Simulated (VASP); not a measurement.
## ZrO2 (Cubic zirconia): NMR shieldings

Aim: NMR shielding tensors and field gradients of ZrO2 (Cubic zirconia). The cell is of the fluorite type, one of the forms listed for this formula. The start is a cell from a database of measured crystal structures.

Program: VASP 6.6.1. Level of theory: PBE; plane waves and PAW (Zr_sv, O), in the first sound run; inputs show where later runs differ. Results are calculated unless marked as measured.

Most raw output is cut from this account.

The database entry behind the starting cell differs from later determinations by our own check (about 0.5 % short), so it need not match the best structure at ambient conditions.

**1. The starting structure**

Symmetry: Fm-3m, No. 225, cubic system. The conventional cell has a = 5.070 Å, b = 5.070 Å, c = 5.070 Å, α = 90.00°, β = 90.00°, γ = 90.00°. Zr has 8 O at 2.20 Å nearest. O has 4 Zr at 2.20 Å nearest. Farther neighbours and most contacts between anions are not listed.

Structure file:

```
Zr O
1.0
     0.00000    2.53500    2.53500
     2.53500    0.00000    2.53500
     2.53500    2.53500    0.00000
Zr O
1 2
Cartesian
  0.0000 0.0000 0.0000
  3.8025 3.8025 3.8025
  1.2675 1.2675 1.2675
```

**2. Ground state**

Linear response needs an insulator, so the gap is checked first.

INCAR

```
SYSTEM = ZrO2
PREC = Accurate
ENCUT = 520
EDIFF = 1E-07
NELM = 100
ISMEAR = 0
SIGMA = 0.01
LREAL = .FALSE.
ALGO = Normal
GGA = PE
NBANDS = 18
LASPH = .TRUE.
LORBIT = 11
LWAVE = .FALSE.
LCHARG = .FALSE.
KPAR = 2
```

POSCAR

```
ZrO2
1.0
    0.0000000000      2.5350000000      2.5350000000
    2.5350000000      0.0000000000      2.5350000000
    2.5350000000      2.5350000000      0.0000000000
Zr O
1 2
Direct
    0.0000000000      0.0000000000      0.0000000000
    0.7500000000      0.7500000000      0.7500000000
    0.2500000000      0.2500000000      0.2500000000
```

KPOINTS

```
Automatic mesh
0
Gamma
6 6 6
0 0 0
```

Potentials, in the order of the species: Zr_sv and O (PBE family, release 64).

The run is started by

```console
mpirun -np 2 vasp_std
```

Run time: 7.6 s. Hardware: 2 MPI ranks of Intel Xeon Platinum 8259CL at 2.50GHz (Skylake/Cascade Lake), shared host; peak memory 0.29 GiB; 14 s of CPU time.

The gap is read on the k-mesh alone, so it is an upper bound where the band edges lie off the mesh.

A gap read on the k-mesh alone can miss the band edges.

Numbers from this step:

| Property | Result |
| --- | --- |
| free energy (TOTEN) | -28.55 eV |
| Fermi energy | 7.438 eV |
| pressure | 7.104 GPa |
| gap on the k-mesh | 3.385 eV |
| least direct gap on the k-mesh | 3.839 eV |

The cell has a gap of 3.39 eV on this mesh and a pressure of +7.1 GPa, which holds the misfit of the given cell and coordinates with this functional, and any error of cutoff, mesh and data sets. Spin-orbit coupling is left out, which can shift or reorder these edges.

**3. Shielding tensors**

This step: chemical shifts by linear response (GIPAW), PBE; plane waves and PAW (Zr_sv, O) (VASP 6.6.1).

LCHIMAG computes the induced currents by linear response. It needs tightly converged orbitals and a cutoff well above the default; LEFG adds the field gradients at no cost.

INCAR

```
SYSTEM = ZrO2
PREC = Accurate
ENCUT = 560
EDIFF = 1E-09
NELM = 100
ISMEAR = 0
SIGMA = 0.01
LREAL = .FALSE.
ALGO = Normal
GGA = PE
NBANDS = 18
LASPH = .TRUE.
LWAVE = .FALSE.
LCHARG = .FALSE.
KPAR = 2
LCHIMAG = .TRUE.
LEFG = .TRUE.
DQ = 0.001
ICHIBARE = 1
LNMR_SYM_RED = .TRUE.
```

POSCAR is that of step 2.

KPOINTS

```
Automatic mesh
0
Gamma
8 8 8
0 0 0
```

The run is started by

```console
mpirun -np 2 vasp_std
```

Run time: 4.5 min. Hardware: 2 MPI ranks; peak memory 0.48 GiB; 8.9 min of CPU time.

Numbers from this step:

- pressure: 7.001 GPa
- gap on the k-mesh: 3.386 eV

Valence and core; the G = 0 term is that of a spherical sample. NMR shielding, by row:

```tsv
atom	isotropic shielding (ppm)	span (ppm)	skew	isotropic shielding without the G = 0 term (ppm)
Zr1	1821	0	-	1813
O2	-194.9	0	-	-203.4
O3	-194.9	0	-	-203.4
```

Electric field gradients, by row:

```tsv
atom	Vxx (V/Å²)	Vyy (V/Å²)	Vzz (V/Å²)	asymmetry
Zr1	0	0	0	-
O2	0.002	0.002	-0.004	-
O3	0.002	0.002	-0.004	-
```

**4. Another functional, PAW release LDA 64**

This step: chemical shifts by linear response (GIPAW), LDA; plane waves and PAW (Zr_sv, O) (VASP 6.6.1).

The functional is changed, to see how much the shieldings depend on it.

INCAR: that of step 3 with these lines changed.

```diff
@@ -9,3 +9,3 @@
 ALGO = Normal
-GGA = PE
+GGA = CA
 NBANDS = 18
```

POSCAR is that of step 3.

KPOINTS is that of step 3.

PAW data sets: Zr_sv and O (LDA family, release 64).

The run is started by

```console
mpirun -np 2 vasp_std
```

Run time: 5.6 min. Hardware: 2 MPI ranks; peak memory 0.45 GiB; 10 min of CPU time.

This step gave:

| Quantity | Value |
| --- | --- |
| free energy (TOTEN) | -31.36 eV |
| Fermi energy | 7.240 eV |
| pressure | -5.983 GPa |
| gap on the k-mesh | 3.262 eV |
| least direct gap on the k-mesh | 3.695 eV |

Valence and core; the G = 0 term is that of a spherical sample. NMR shielding, by row:

```tsv
atom	isotropic shielding (ppm)	span (ppm)	skew	isotropic shielding without the G = 0 term (ppm)
Zr1	1772	0	-	1763
O2	-224.1	0	-	-232.4
O3	-224.1	0	-	-232.4
```

Electric field gradients, by row:

```tsv
atom	Vxx (V/Å²)	Vyy (V/Å²)	Vzz (V/Å²)	asymmetry
Zr1	0	0	0	-
O2	0.002	0.002	-0.004	-
O3	0.002	0.002	-0.004	-
```

Against the first run the largest change is -49.7 ppm, on Zr1.

**5. Summary**

This step: chemical shifts by linear response (GIPAW), PBE, LDA; plane waves and PAW (VASP 6.6.1).

Derived from the runs above.

Isotropic shieldings. Cost is wall time times ranks on a shared host. Shieldings by setting:

```tsv
run	ENCUT (eV)	k mesh	Zr1 a (ppm)	O2 c (ppm)	cost (core minutes)
first run	560	8x8x8	1821	-194.9	8.93
another functional	560	8x8x8	1772	-224.1	11.24
```

**6. Outcome**

| Item | Value |
| --- | --- |
| Zr, isotropic shielding | 1821.5 ppm |
| O, isotropic shielding | -194.9 ppm |

In words: At PBE the isotropic shieldings are Zr 1821.5 ppm; O -194.9 ppm. In the first run all tensors are isotropic to 0.5 ppm, as the cubic site symmetry asks. In the undistorted cell the field gradients vanish by symmetry; what its table shows is numerical noise. Against the first shielding run, the one with another functional moves the shieldings by at most 50 ppm. Shifts were not obtained, since a shift is the shielding of a reference compound, computed alike, less these values. The G = 0 term is the part set by the sample's shape, taken here for a sphere. Spin-orbit effects on the shifts of and near heavy atoms are left out. No finer mesh was run. The cell is of the fluorite type, one of the forms listed for this formula. The given cell is kept, although it stands at +7.0 GPa at PBE and ENCUT = 560 eV, which holds the mismatch of the given cell with this functional and any basis-set error.

[Lines on the potential files, build, host, timing and source positions are cut from VASP's logs without a mark.]

[Logs are printed without paths, hosts, clocks, repeated set-up lines and the standing remarks that a program may print on its own settings, such as how far it seeks lower states.]

[Hosts, paths, dates, database ids (printed as entryN), source tags and the programs' standing remarks are cut or masked in the printed files.]
